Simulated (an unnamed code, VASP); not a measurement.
# KCrO2: VASP beside the unnamed code, part 2 of 2

One calculation is typed for both programs; each brings its own data sets. How far apart do they land? The cell is taken from a series of runs on this material, whose earlier steps may have relaxed, scaled, displaced or heated it; both programs get it as it stands.

VASP 6.6.1 and the unnamed code.

So far: The structure; the unnamed code: single point, HSE06.

In doubt: where a d or f shell is part filled, a hybrid can land on a higher state (step 2), so the values of those runs are not to be relied on.

## Step 3: VASP: single point, HSE06

Level of this step: HSE06, spin-polarised from a ferromagnetic start (one magnetic atom a cell); plane waves and PAW (Cr_pv, K_sv, O) (VASP).

The same cell, functional, mesh and smearing now go to VASP, with its own data sets.

Lines of VASP's logs that name or quote its potential files are left out.

The run reads the wave functions of an earlier VASP run, which isn't shown here.

File INCAR:

```
SYSTEM = KCrO2
PREC = Accurate
ENCUT = 520
EDIFF = 1E-06
NELM = 100
ISMEAR = -1
SIGMA = 0.01
LREAL = .FALSE.
ALGO = Normal
LHFCALC = .TRUE.
AEXX = 0.25
GGA = PE
HFSCREEN = 0.208
LASPH = .TRUE.
NBANDS = 26
ISPIN = 2
MAGMOM = 2.53 -0 0 0
LMAXMIX = 4
PRECFOCK = Fast
LORBIT = 11
LWAVE = .FALSE.
LCHARG = .FALSE.
KPAR = 8
ISIF = 2
```

File POSCAR:

```
KCrO2
1.0
    1.5221223436      0.8787977448      5.9640700000
   -1.5221223436      0.8787977448      5.9640700000
    0.0000000000     -1.7575954896      5.9640700000
Cr K O
1 1 2
Direct
    0.5000000000      0.5000000000      0.5000000000
    0.0000000000      0.0000000000      0.0000000000
    0.7759000000      0.7759000000      0.7759000000
    0.2241000000      0.2241000000      0.2241000000
```

File KPOINTS:

```
Automatic mesh
0
Gamma
4 4 4
0 0 0
```

The projector-augmented-wave data sets are Cr_pv, K_sv and O (PBE family, release 64).

Command:

```sh
$ mpirun -np 8 vasp_std
```

Numbers of over 12 decimals in the logs are rounded to 6 here.

What it wrote:

```text
[banner, memory and clock lines left out]
running    8 mpi-ranks, on    1 nodes
 distrk:  each k-point on    1 cores,    8 groups
 distr:  one band on    1 cores,    1 groups

 POSCAR found type information on POSCAR CrK O
 POSCAR found :  3 types and       4 ions
|                                                                             |
|           W    W    AA    RRRRR   N    N  II  N    N   GGGG   !!!           |
|           W    W   A  A   R    R  NN   N  II  NN   N  G    G  !!!           |
|           W    W  A    A  R    R  N N  N  II  N N  N  G       !!!           |
|           W WW W  AAAAAA  RRRRR   N  N N  II  N  N N  G  GGG   !            |
|           WW  WW  A    A  R   R   N   NN  II  N   NN  G    G                |
|           W    W  A    A  R    R  N    N  II  N    N   GGGG   !!!           |
|                                                                             |
|     For optimal performance we recommend to set                             |
|       NCORE = 2 up to number-of-cores-per-socket                            |
|     NCORE specifies how many cores store one orbital (NPAR=cpu/NCORE).      |
|     This setting can greatly improve the performance of VASP for DFT.       |
|     The default, NCORE=1 might be grossly inefficient on modern             |
|     multi-core architectures or massively parallel machines. Do your        |
|     Unfortunately you need to use the default for GW and RPA                |
|     calculations (for HF NCORE is supported but not extensively tested      |
|     yet).                                                                   |
|                                                                             |

 LDA part: xc-table for (Slater+PW92), standard interpolation
 found WAVECAR, reading the header
 POSCAR, INCAR and KPOINTS ok, starting setup
 FFT: planning ... GRIDC
 FFT: planning ... GRID_SOFT
 FFT: planning ... GRID
 reading WAVECAR
 the WAVECAR file was read successfully
 initial charge from wavefunction
 entering main loop
       N       E                     dE             d eps       ncg     rms          rms(c)
DAV:   1    -0.360007976739E+02   -0.36001E+02   -0.10369E+00  1384   0.112E+01    0.363E+00
DAV:   2    -0.359585365970E+02    0.42261E-01   -0.37265E-01  1484   0.643E+00    0.274E+00
DAV:   3    -0.359729279435E+02   -0.14391E-01   -0.43692E-02  1648   0.125E+00    0.181E+00
DAV:   4    -0.359694228225E+02    0.35051E-02   -0.10512E-02  1546   0.121E+00    0.104E+00
DAV:   5    -0.359696913338E+02   -0.26851E-03   -0.16353E-03  1622   0.279E-01    0.600E-01
DAV:   6    -0.359694901910E+02    0.20114E-03   -0.26442E-04  1744   0.215E-01    0.358E-01
DAV:   7    -0.359694874226E+02    0.27684E-05   -0.93197E-05  1682   0.896E-02    0.212E-01
DAV:   8    -0.359694776578E+02    0.97648E-05   -0.28478E-05  1654   0.601E-02    0.122E-01
DAV:   9    -0.359694768631E+02    0.79468E-06   -0.44142E-06  1596   0.173E-02
   1 F= -.35969477E+02 E0= -.35969477E+02  d E =-.199969E-11  mag=     3.0000
```

Parts of OUTCAR (step 3):

```text
ion  position               nearest neighbor table
   1  0.500  0.500  0.500-   4 2.04   3 2.04   4 2.04   4 2.04   3 2.04   3 2.04   2 3.46   2 3.46
                             2 3.46   2 3.46   2 3.46   2 3.46
   2  0.000  0.000  0.000-   3 2.63   4 2.63   3 2.63   3 2.63   4 2.63   4 2.63   1 3.46   1 3.46
                             1 3.46   1 3.46   1 3.46   1 3.46
   3  0.776  0.776  0.776-   1 2.04   1 2.04   1 2.04   2 2.63   2 2.63   2 2.63
   4  0.224  0.224  0.224-   1 2.04   1 2.04   1 2.04   2 2.63   2 2.63   2 2.63

  LATTYP: Found a trigonal (rhomboedric) cell.
 ALAT       =     6.2176581500
 COS(alpha) =     0.8801396790

 Subroutine GETGRP returns: Found 12 space group operations
 (whereof 12 operations were pure point group operations)

The static configuration has the point symmetry D_3d.

 Found     13 irreducible k-points:

   k-points           NKPTS =     13   k-points in BZ     NKDIM =     64   number of bands    NBANDS=     26

   dimension x,y,z NGX =    48 NGY =   48 NGZ =   48
   dimension x,y,z NGXF=    96 NGYF=   96 NGZF=   96

   ENCUT  =  520.0 eV  38.22 Ry    6.18 a.u.  11.56 11.56 11.56*2*pi/ulx,y,z

   NELECT =      33.0000    total number of electrons

 k-points in reciprocal lattice and weights: Automatic mesh
   0.00000000  0.00000000  0.00000000       0.016
   0.25000000 -0.00000000  0.00000000       0.094
   0.50000000 -0.00000000  0.00000000       0.047
   0.25000000  0.25000000  0.00000000       0.094
   0.50000000  0.25000000  0.00000000       0.188
  -0.25000000  0.25000000  0.00000000       0.094
   0.50000000  0.50000000  0.00000000       0.047
   0.25000000  0.25000000  0.25000000       0.031
   0.50000000  0.25000000  0.25000000       0.094
  -0.25000000  0.25000000  0.25000000       0.094
   0.50000000  0.50000000  0.25000000       0.094
  -0.25000000  0.50000000  0.25000000       0.094
   0.50000000  0.50000000  0.50000000       0.016

  exchange ACFDT corr.  =         0.00000000  see jH, gK, PRB 81, 115126

 average (electrostatic) potential at core
       1 -65.6236       2 -27.8645       3 -63.6548       4 -63.6548

 E-fermi :   3.4447

 spin component 1
 k-point     1 :       0.0000    0.0000    0.0000
  band No.  band energies     occupation
    ...
     14       1.8049      1.00000
     15       1.8760      1.00000
     16       2.1072      1.00000
     17       2.1072      1.00000
     18       3.0318      1.00000
     19       8.6971      0.00000
     20       8.6971      0.00000
     21       8.7125      0.00000
     22      11.1957      0.00000
     23      13.0728      0.00000
    ...

 k-point     2 :       0.2500   -0.0000    0.0000
  band No.  band energies     occupation
    ...
     14       0.6111      1.00000
     15       1.6802      1.00000
     16       2.3790      1.00000
     17       2.7324      1.00000
     18       3.1636      1.00000
     19       7.9302      0.00000
     20       8.6876      0.00000
     21      10.2739      0.00000
     22      11.8453      0.00000
     23      13.0041      0.00000
    ...

 k-point     3 :       0.5000   -0.0000    0.0000
  band No.  band energies     occupation
    ...
     14       0.7434      1.00000
     15       0.7657      1.00000
     16       2.2040      1.00000
     17       2.3161      1.00000
     18       2.7277      1.00000
     19       8.4617      0.00000
     20       8.8003      0.00000
     21       9.2440      0.00000
     22      12.1942      0.00000
     23      13.0377      0.00000
    ...

 k-point     4 :       0.2500    0.2500    0.0000
  band No.  band energies     occupation
    ...
     14       0.5758      1.00000
     15       1.5843      1.00000
     16       2.3132      1.00000
     17       2.7237      1.00000
     18       3.1357      1.00000
     19       8.1237      0.00000
     20       8.7323      0.00000
     21      10.2389      0.00000
     22      11.9592      0.00000
     23      12.9990      0.00000
    ...

 k-point     5 :       0.5000    0.2500    0.0000
  band No.  band energies     occupation
    ...
     14       0.1282      1.00000
     15       1.0278      1.00000
     16       2.2197      1.00000
     17       2.4479      1.00000
     18       3.0787      1.00000
     19       8.3120      0.00000
     20       8.3685      0.00000
     21      11.0864      0.00000
     22      12.3892      0.00000
     23      13.0375      0.00000
    ...

 k-point     6 :      -0.2500    0.2500    0.0000
  band No.  band energies     occupation
    ...
     14      -0.0431      1.00000
     15       1.0995      1.00000
     16       2.2448      1.00000
     17       2.4458      1.00000
     18       3.1161      1.00000
     19       8.2085      0.00000
     20       8.2835      0.00000
     21      11.0219      0.00000
     22      12.4637      0.00000
     23      13.0380      0.00000
    ...

  Total        0.2826367      0.2826367     -0.1952852      0.0000000     -0.0000000      0.0000000
  in kB        9.4603375      9.4603375     -6.5365331      0.0000000     -0.0000000      0.0000000
  external PRESSURE =       4.1280473 kB  Pullay stress =       0.0000000 kB

  energy-cutoff  :      520.00
  volume of cell :       47.87
      direct lattice vectors                 reciprocal lattice vectors
     1.522122344  0.878797745  5.964070000     0.328488707  0.189653043  0.055890245
    -1.522122344  0.878797745  5.964070000    -0.328488707  0.189653043  0.055890245
     0.000000000 -1.757595490  5.964070000     0.000000000 -0.379306086  0.055890245

 POSITION                                       TOTAL-FORCE (eV/Angst)
 -----------------------------------------------------------------------------------
      0.00000      0.00000      8.94611        -0.000000      0.000000      0.000000
      0.00000      0.00000      0.00000         0.000000      0.000000      0.000000
      0.00000      0.00000     13.88257         0.000000      0.000000      0.325505
      0.00000      0.00000      4.00964         0.000000     -0.000000     -0.325505
 -----------------------------------------------------------------------------------
    total drift:                               -0.000008      0.000004     -0.000001

  FREE ENERGIE OF THE ION-ELECTRON SYSTEM (eV)
  ---------------------------------------------------
  free  energy   TOTEN  =       -35.9694768631 eV

  energy  without entropy=      -35.9694768631  energy(sigma->0) =      -35.96947686

 total charge
# of ion       s       p       d       tot
------------------------------------------
    1        0.315   6.331   3.936  10.582
    2        1.968   5.654   0.055   7.677
    3        1.556   3.514   0.000   5.070
    4        1.556   3.514   0.000   5.070
--------------------------------------------------
tot          5.395  19.013   3.991  28.399

 magnetization (x)
# of ion       s       p       d       tot
------------------------------------------
    1        0.035   0.030   2.846   2.911
    2        0.000  -0.001   0.000  -0.000
    3       -0.002  -0.008   0.000  -0.010
    4       -0.002  -0.008   0.000  -0.010
--------------------------------------------------
tot          0.032   0.013   2.847   2.891

[... 6 further parts left out ...]
```

The cell holds one magnetic atom, so no antiferromagnetic order fits into it. The k-mesh is coarse for exact exchange; levels may shift by about 0.1 eV on a finer one.

## Step 4: Differences

Known differences besides the potentials themselves: exact exchange at q = 0 is treated differently, which shows on coarse meshes; VASP keeps PBE cores, the unnamed code makes them for the functional; the data sets hold 35 valence electrons in the unnamed code (on its default PAW (the set named soft_2) files) and 33 in VASP; the cutoff is 420 eV in the unnamed code and 520 eV in VASP; VASP takes a coarser grid for exact exchange (PRECFOCK = Fast); site moments are counted in spheres of each program's own size. Total energies have different zeros and are not compared.

Both answers:

| quantity | unnamed code | VASP | difference |
| --- | --- | --- | --- |
| gap on the k mesh (eV) | 4.237 | 4.244 | -0.007 |
| total moment (μB) | 3.00 | 3.00 | 0.00 |
| moment on Cr1 (μB) | 2.52 | 2.91 | -0.39 |

Forces (eV/Å; atoms numbered as in POSCAR):

| atom | unnamed code x, y, z | VASP x, y, z |
| --- | --- | --- |
| Cr1 | 0.000, 0.000, 0.000 | 0.000, 0.000, 0.000 |
| K2 | 0.000, 0.000, 0.000 | 0.000, 0.000, 0.000 |
| O3 | 0.000, 0.000, 0.351 | 0.000, 0.000, 0.326 |
| O4 | 0.000, 0.000, -0.351 | 0.000, 0.000, -0.326 |

The forces differ by 11 meV/Å r.m.s., which is 7.9 % of the r.m.s. force of 0.133 eV/Å (both taken over all components). A gap on the mesh is an upper bound, since the band edges may lie between its points.

## Step 5: Results

```yaml
r_m_s_force_difference_single_point_hse06: 11 meV/Å
```

What this shows: The r.m.s. force difference is 11 meV/Å (single point, HSE06), within the 12 meV/Å picked in this series as the mark of a large difference. The data sets hold unlike numbers of valence electrons (35 in the unnamed code and 33 in VASP), so part of the differences may come from the potentials. Such differences can come from data sets, numerical settings and the points named under the comparisons, not from the functional's error against experiment.

[Lines on the potential files, build, host, timing and source positions are cut from VASP's logs without a mark.]

[Logs are printed without paths, hosts, clocks, repeated set-up lines and the standing remarks that a program may print on its own settings, such as how far it seeks lower states.]

[Hosts, paths, dates, database ids (printed as entryN), source tags and the programs' standing remarks are cut or masked in the printed files.]

[VASP runs that did not converge can be left out without a line of their own.]
